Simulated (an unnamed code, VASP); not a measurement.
# CuTe2: VASP beside the unnamed code

One calculation is typed for both programs; each brings its own data sets. How far apart do they land? The two relaxations start from unlike cells of this crystal (the structure described is the unnamed code's start), so only their ends are compared.

Calculated with the unnamed code; plane waves, with VASP 6.6.1 beside it; PBEsol with D3(BJ) and BLYP with D3(BJ).

### Step 1. Starting point

It takes space group Pa-3 (No. 205, cubic). Conventional cell: a = 6.638 Å, b = 6.638 Å, c = 6.638 Å, α = 90.00°, β = 90.00°, γ = 90.00°. Nearest to Cu lie 6 Te at 2.76 Å. Nearest to Te lie 3 Cu at 2.76 Å and 1 Te at 2.77 Å. Farther neighbours and most contacts between anions are not listed.

Structure file:

```cif
data_structure
_symmetry_space_group_name_H-M 'P 1'
_symmetry_Int_Tables_number 1
_cell_length_a 6.6383
_cell_length_b 6.6383
_cell_length_c 6.6383
_cell_angle_alpha 90.000
_cell_angle_beta 90.000
_cell_angle_gamma 90.000
_cell_volume 292.53
loop_
_atom_site_label
_atom_site_type_symbol
_atom_site_fract_x
_atom_site_fract_y
_atom_site_fract_z
_atom_site_occupancy
Cu1 Cu 0.50000 0.50000 0.00000 1
Cu2 Cu 0.50000 0.00000 0.50000 1
Cu3 Cu 0.00000 0.50000 0.50000 1
Cu4 Cu 0.00000 0.00000 0.00000 1
Te5 Te 0.12029 0.87971 0.37971 1
Te6 Te 0.87971 0.37971 0.12029 1
Te7 Te 0.37971 0.12029 0.87971 1
Te8 Te 0.62029 0.62029 0.62029 1
Te9 Te 0.87971 0.12029 0.62029 1
Te10 Te 0.12029 0.62029 0.87971 1
Te11 Te 0.62029 0.87971 0.12029 1
Te12 Te 0.37971 0.37971 0.37971 1
```

### Step 2. VASP: relaxation of cell and atoms, PBEsol with D3(BJ)

The relaxed volume is the usual yardstick between codes: in a stiff, nearly cubic crystal its relative difference is about their pressure difference at one cell divided by the bulk modulus.

Lines of VASP's logs that name or quote its potential files are left out.

Input file INCAR:

```
SYSTEM = CuTe2
PREC = Accurate
ENCUT = 600
EDIFF = 1E-07
NELM = 120
ISMEAR = 0
SIGMA = 0.1
LREAL = .FALSE.
ALGO = Normal
GGA = PS
IVDW = 12
NBANDS = 58
LASPH = .TRUE.
LORBIT = 11
LWAVE = .FALSE.
LCHARG = .FALSE.
ISIF = 3
IBRION = 2
NSW = 80
EDIFFG = -0.005
GGA_COMPAT = .FALSE.
NELMIN = 4
KPAR = 2
```

Input file POSCAR:

```
CuTe2
1.0
    6.4108835517      0.0000000000      0.0000000000
    0.0000000000      6.4108835517      0.0000000000
    0.0000000000      0.0000000000      6.4108835517
Cu Te
4 8
Direct
    0.5000000753      0.5000000753      0.0000000753
    0.5000000753      0.0000000753      0.5000000753
    0.0000000753      0.5000000753      0.5000000753
    0.0000000753      0.0000000753      0.0000000753
    0.1270112026      0.8729889480      0.3729889480
    0.8729889480      0.3729889480      0.1270112026
    0.3729889480      0.1270112026      0.8729889480
    0.6270112026      0.6270112026      0.6270112026
    0.8729889480      0.1270112026      0.6270112026
    0.1270112026      0.6270112026      0.8729889480
    0.6270112026      0.8729889480      0.1270112026
    0.3729889480      0.3729889480      0.3729889480
```

Input file KPOINTS:

```
Automatic mesh
0
Gamma
6 6 6
0 0 0
```

Potentials, in the order of the species: Cu and Te (PBE family, release 64).

Command:

```sh
mpirun -np 2 vasp_std
```

Numbers of over 12 decimals in the logs are rounded to 6 here.

Output:

```text
[banner, memory and clock lines left out]
running    2 mpi-ranks, on    1 nodes
 distrk:  each k-point on    1 cores,    2 groups
 distr:  one band on    1 cores,    1 groups

 POSCAR found type information on POSCAR CuTe
 POSCAR found :  2 types and      12 ions
|                                                                             |
|               ----> ADVICE to this user running VASP <----                  |
|                                                                             |
|     You enforced a specific xc type in the INCAR file but a different       |
|     [... a line on the potential file left out ...]
|     I HOPE YOU KNOW WHAT YOU ARE DOING!                                     |
|                                                                             |

 LDA part: xc-table for (Slater+PW92), standard interpolation
 POSCAR, INCAR and KPOINTS ok, starting setup
 FFT: planning ... GRIDC
 FFT: planning ... GRID_SOFT
 FFT: planning ... GRID
 WAVECAR not read
 entering main loop
       N       E                     dE             d eps       ncg     rms          rms(c)
DAV:   1     0.826269837746E+03    0.82627E+03   -0.39026E+04  2784   0.185E+03
DAV:   2     0.696085193846E+02   -0.75666E+03   -0.73356E+03  2810   0.417E+02
DAV:   3    -0.422052104789E+02   -0.11181E+03   -0.10504E+03  3630   0.175E+02
DAV:   4    -0.505819650499E+02   -0.83768E+01   -0.81903E+01  4360   0.494E+01
DAV:   5    -0.507183090089E+02   -0.13634E+00   -0.13594E+00  4376   0.841E+00    0.325E+01
DAV:   6    -0.556858943936E+02   -0.49676E+01   -0.12957E+02  3480   0.211E+02    0.258E+01
DAV:   7    -0.456549487941E+02    0.10031E+02   -0.35868E+01  3680   0.105E+02    0.993E+00
DAV:   8    -0.459117669762E+02   -0.25682E+00   -0.89739E+00  4400   0.493E+01    0.693E+00
DAV:   9    -0.456023128075E+02    0.30945E+00   -0.39721E+00  3836   0.396E+01    0.360E+00
DAV:  10    -0.455609295609E+02    0.41383E-01   -0.38558E-01  4020   0.137E+01    0.189E+00
DAV:  11    -0.455630172862E+02   -0.20877E-02   -0.37016E-02  3528   0.964E-01    0.964E-01
DAV:  12    -0.455627438386E+02    0.27345E-03   -0.29877E-03  4174   0.345E-01    0.337E-01
DAV:  13    -0.455604283680E+02    0.23155E-02   -0.36927E-03  4108   0.140E+00    0.101E-01
DAV:  14    -0.455603537964E+02    0.74572E-04   -0.19742E-03  4432   0.383E-01    0.139E-01
DAV:  15    -0.455603607693E+02   -0.69729E-05   -0.10405E-04  3804   0.557E-02    0.128E-01
DAV:  16    -0.455603502890E+02    0.10480E-04   -0.29637E-05  4286   0.855E-02    0.416E-02
DAV:  17    -0.455603515474E+02   -0.12584E-05   -0.10080E-05  4392   0.392E-02    0.553E-02
DAV:  18    -0.455603507093E+02    0.83815E-06   -0.35421E-06  4244   0.160E-02    0.192E-02
DAV:  19    -0.455603501894E+02    0.51988E-06   -0.38095E-07  2232   0.408E-03    0.363E-03
DAV:  20    -0.455603497737E+02    0.41570E-06   -0.18394E-07  1902   0.115E-02    0.326E-03
DAV:  21    -0.455603497681E+02    0.55661E-08   -0.47924E-07  2560   0.888E-03
   1 F= -.51527095E+02 E0= -.51512527E+02  d E =-.515271E+02
 curvature:   0.00 expect dE= 0.000E+00 dE for cont linesearch  0.000E+00
 trial: gam= 0.00000 g(F)=  0.994E-05 g(S)=  0.308E-05 ort = 0.000E+00 (trialstep = 0.100E+01)
 search vector abs. value=  0.130E-04
 bond charge predicted
       N       E                     dE             d eps       ncg     rms          rms(c)
DAV:   1    -0.455615846474E+02   -0.12349E-02   -0.86398E-04  3692   0.403E-01    0.559E-02
DAV:   2    -0.455615812082E+02    0.34392E-05   -0.49470E-04  3326   0.494E-01    0.385E-02
DAV:   3    -0.455615475683E+02    0.33640E-04   -0.14508E-04  3298   0.292E-01    0.118E-02
DAV:   4    -0.455615456727E+02    0.18956E-05   -0.11167E-05  3624   0.158E-02    0.550E-03
DAV:   5    -0.455615452138E+02    0.45892E-06   -0.13224E-06  3814   0.251E-02    0.180E-03
DAV:   6    -0.455615450872E+02    0.12661E-06   -0.35808E-07  1880   0.457E-03    0.596E-04
DAV:   7    -0.455615450767E+02    0.10441E-07   -0.55869E-08  1452   0.199E-03
   2 F= -.51527101E+02 E0= -.51512523E+02  d E =-.600749E-05
 trial-energy change:   -0.000006  1 .order   -0.000007   -0.000013   -0.000002
 step:   1.1557(harm=  1.1557)  dis= 0.00016  next Energy=   -51.527102 (dE=-0.752E-05)
 reached required accuracy - stopping structural energy minimisation
```

OUTCAR, selected parts (step 2):

```text
ion  position               nearest neighbor table
   1  0.500  0.500  0.000-   6 2.65   7 2.65   8 2.65  10 2.65  11 2.65  12 2.65
   2  0.500  0.000  0.500-   5 2.65   7 2.65   8 2.65   9 2.65  11 2.65  12 2.65
   3  0.000  0.500  0.500-   5 2.65   6 2.65   8 2.65   9 2.65  10 2.65  12 2.65
   4  0.000  0.000  0.000-   5 2.65   6 2.65   7 2.65   9 2.65  10 2.65  11 2.65
   5  0.127  0.873  0.373-   2 2.65   3 2.65   4 2.65   9 2.82  10 3.57  11 3.57  12 3.57  10 3.57
                            12 3.57  11 3.57
   6  0.873  0.373  0.127-   1 2.65   3 2.65   4 2.65  10 2.82   9 3.57  11 3.57  12 3.57   9 3.57
                            11 3.57  12 3.57
   7  0.373  0.127  0.873-   1 2.65   2 2.65   4 2.65  11 2.82  10 3.57   9 3.57  12 3.57  12 3.57
                            10 3.57   9 3.57
   8  0.627  0.627  0.627-   1 2.65   2 2.65   3 2.65  12 2.82  10 3.57  11 3.57   9 3.57  11 3.57
                             9 3.57  10 3.57
   9  0.873  0.127  0.627-   2 2.65   3 2.65   4 2.65   5 2.82   6 3.57   7 3.57   8 3.57   6 3.57
                             8 3.57   7 3.57
  10  0.127  0.627  0.873-   1 2.65   3 2.65   4 2.65   6 2.82   5 3.57   7 3.57   8 3.57   5 3.57
                             7 3.57   8 3.57
  11  0.627  0.873  0.127-   1 2.65   2 2.65   4 2.65   7 2.82   6 3.57   5 3.57   8 3.57   8 3.57
                             6 3.57   5 3.57
  12  0.373  0.373  0.373-   1 2.65   2 2.65   3 2.65   8 2.82   6 3.57   7 3.57   5 3.57   7 3.57
                             5 3.57   6 3.57

  LATTYP: Found a simple cubic cell.
 ALAT       =     6.4108835517

 Subroutine GETGRP returns: Found 24 space group operations
 (whereof  6 operations were pure point group operations)

The static configuration has the point symmetry S_6 .
 The point group associated with its full space group is T_h .

 Found     24 irreducible k-points:

   k-points           NKPTS =     24   k-points in BZ     NKDIM =     24   number of bands    NBANDS=     58

   dimension x,y,z NGX =    54 NGY =   54 NGZ =   54
   dimension x,y,z NGXF=   108 NGYF=  108 NGZF=  108

   ENCUT  =  600.0 eV  44.10 Ry    6.64 a.u.  12.80 12.80 12.80*2*pi/ulx,y,z

   NELECT =      92.0000    total number of electrons

 k-points in reciprocal lattice and weights: Automatic mesh
   0.00000000  0.00000000  0.00000000       0.005
   0.16666667  0.00000000  0.00000000       0.028
   0.33333333  0.00000000  0.00000000       0.028
   0.50000000  0.00000000  0.00000000       0.014
   0.16666667  0.16666667  0.00000000       0.056
   0.33333333  0.16666667  0.00000000       0.056
  -0.16666667  0.33333333  0.00000000       0.056
   0.50000000  0.16666667  0.00000000       0.028
  -0.16666667  0.50000000  0.00000000       0.028
[...]
0.50000000  0.50000000  0.33333333       0.028
   0.50000000  0.50000000  0.50000000       0.005

 Edisp (eV)   -5.96674

 average (electrostatic) potential at core
       1 -63.0685       2 -63.0685       3 -63.0685       4 -63.0685       5 -86.3184
       6 -86.3184       7 -86.3184       8 -86.3184       9 -86.3184      10 -86.3184
      11 -86.3184      12 -86.3184

 E-fermi :   8.4613

 k-point     1 :       0.0000    0.0000    0.0000
  band No.  band energies     occupation
    ...
     40       6.1868      2.00000
     41       6.5114      2.00000
     42       6.5114      2.00000
     43       6.5114      2.00000
     44       8.0550      2.00000
     45       8.6014      0.04744
     46       8.6014      0.04744
     47       8.6014      0.04744
     48       9.7546      0.00000
     49       9.7546      0.00000
    ...

 k-point     2 :       0.1667    0.0000    0.0000
  band No.  band energies     occupation
    ...
     40       6.2884      2.00000
     41       6.3019      2.00000
     42       6.5781      2.00000
     43       6.8750      2.00000
     44       7.7991      2.00000
     45       8.7794      0.00001
     46       8.8734      0.00000
     47       8.9846      0.00000
     48       9.0603      0.00000
     49       9.7082      0.00000
    ...

 k-point     3 :       0.3333    0.0000    0.0000
  band No.  band energies     occupation
    ...
     41       6.6134      2.00000
     42       6.7207      2.00000
     43       6.7989      2.00000
     44       7.8196      2.00000
     45       8.2777      1.99057
     46       8.7976      0.00000
     47       9.3342      0.00000
     48       9.4738      0.00000
     49       9.5024      0.00000
     50      10.0010      0.00000
    ...

 Edisp (eV)   -5.96556

  Total      -0.01414    -0.01414    -0.01414     0.00000     0.00000    -0.00000
  in kB      -0.08599    -0.08599    -0.08599     0.00000     0.00000    -0.00000
  external pressure =       -0.09 kB  Pullay stress =        0.00 kB

  energy-cutoff  :      600.00
  volume of cell :      263.53
      direct lattice vectors                 reciprocal lattice vectors
     6.411295462  0.000000000 -0.000000000     0.155974718 -0.000000000  0.000000000
     0.000000000  6.411295462  0.000000000    -0.000000000  0.155974718  0.000000000
    -0.000000000 -0.000000000  6.411295462     0.000000000 -0.000000000  0.155974718

 POSITION                                       TOTAL-FORCE (eV/Angst)
 -----------------------------------------------------------------------------------
      3.20565      3.20565      0.00000        -0.000000      0.000000      0.000000
      3.20565      0.00000      3.20565         0.000000      0.000000      0.000000
      0.00000      3.20565      3.20565         0.000000      0.000000      0.000000
      0.00000      0.00000      0.00000         0.000000      0.000000      0.000000
      0.81445      5.59685      2.39120         0.001321     -0.001321     -0.001321
      5.59685      2.39120      0.81445        -0.001321     -0.001321      0.001321
      2.39120      0.81445      5.59685        -0.001321      0.001321     -0.001321
      4.02010      4.02010      4.02010         0.001321      0.001321      0.001321
      5.59685      0.81445      4.02010        -0.001321      0.001321      0.001321
      0.81445      4.02010      5.59685         0.001321      0.001321     -0.001321
      4.02010      5.59685      0.81445         0.001321     -0.001321      0.001321
      2.39120      2.39120      2.39120        -0.001321     -0.001321     -0.001321
 -----------------------------------------------------------------------------------
    total drift:                               -0.000222     -0.000149     -0.000713

  FREE ENERGIE OF THE ION-ELECTRON SYSTEM (eV)
  ---------------------------------------------------
  free  energy   TOTEN  =       -51.5271007006 eV

  energy  without entropy=      -51.4979443423  energy(sigma->0) =      -51.51252252

 reached required accuracy - stopping structural energy minimisation

 total charge
# of ion       s       p       d       tot
------------------------------------------
    1        0.402   0.394   9.186   9.983
    2        0.402   0.394   9.186   9.983
    3        0.402   0.394   9.186   9.983
    4        0.402   0.394   9.186   9.983
    5        1.408   1.883   0.063   3.353
    6        1.408   1.883   0.063   3.353
    7        1.408   1.883   0.063   3.353
    8        1.408   1.883   0.063   3.353
    9        1.408   1.883   0.063   3.353
   10        1.408   1.883   0.063   3.353
   11        1.408   1.883   0.063   3.353
   12        1.408   1.883   0.063   3.353
--------------------------------------------------
tot         12.871  16.638  37.245  66.754

[... 3 further parts left out ...]
```

CONTCAR:

```
CuTe2
   1.00000000000000
     6.4112954617931823    0.0000000000000000   -0.0000000000000000
     0.0000000000000000    6.4112954617931823    0.0000000000000000
    -0.0000000000000000   -0.0000000000000000    6.4112954617931823
  Cu              Te
     4     8
Direct
     0.5000000753000009    0.5000000753000009    0.0000000753000009
     0.5000000753000009    0.0000000753000009    0.5000000753000009
     0.0000000753000009    0.5000000753000009    0.5000000753000009
     0.0000000753000009    0.0000000753000009    0.0000000753000009
     0.1270332516874664    0.8729668989125354    0.3729668989125354
     0.8729668989125354    0.3729668989125354    0.1270332516874664
     0.3729668989125354    0.1270332516874664    0.8729668989125354
     0.6270332516874664    0.6270332516874664    0.6270332516874664
     0.8729668989125354    0.1270332516874664    0.6270332516874664
     0.1270332516874664    0.6270332516874664    0.8729668989125354
     0.6270332516874664    0.8729668989125354    0.1270332516874664
     0.3729668989125354    0.3729668989125354    0.3729668989125354
```

This run has no spin polarisation, so a moment on Cu, if there is one, isn't seen. The run keeps the 24 symmetry operations of its start, so it cannot find a distortion of lower symmetry.

[end of part 1 of 2]

[Lines on the potential files, build, host, timing and source positions are cut from VASP's logs without a mark.]

[Logs are printed without paths, hosts, clocks, repeated set-up lines and the standing remarks that a program may print on its own settings, such as how far it seeks lower states.]

[Hosts, paths, dates, database ids (printed as entryN), source tags and the programs' standing remarks are cut or masked in the printed files.]

[VASP runs that did not converge can be left out without a line of their own.]
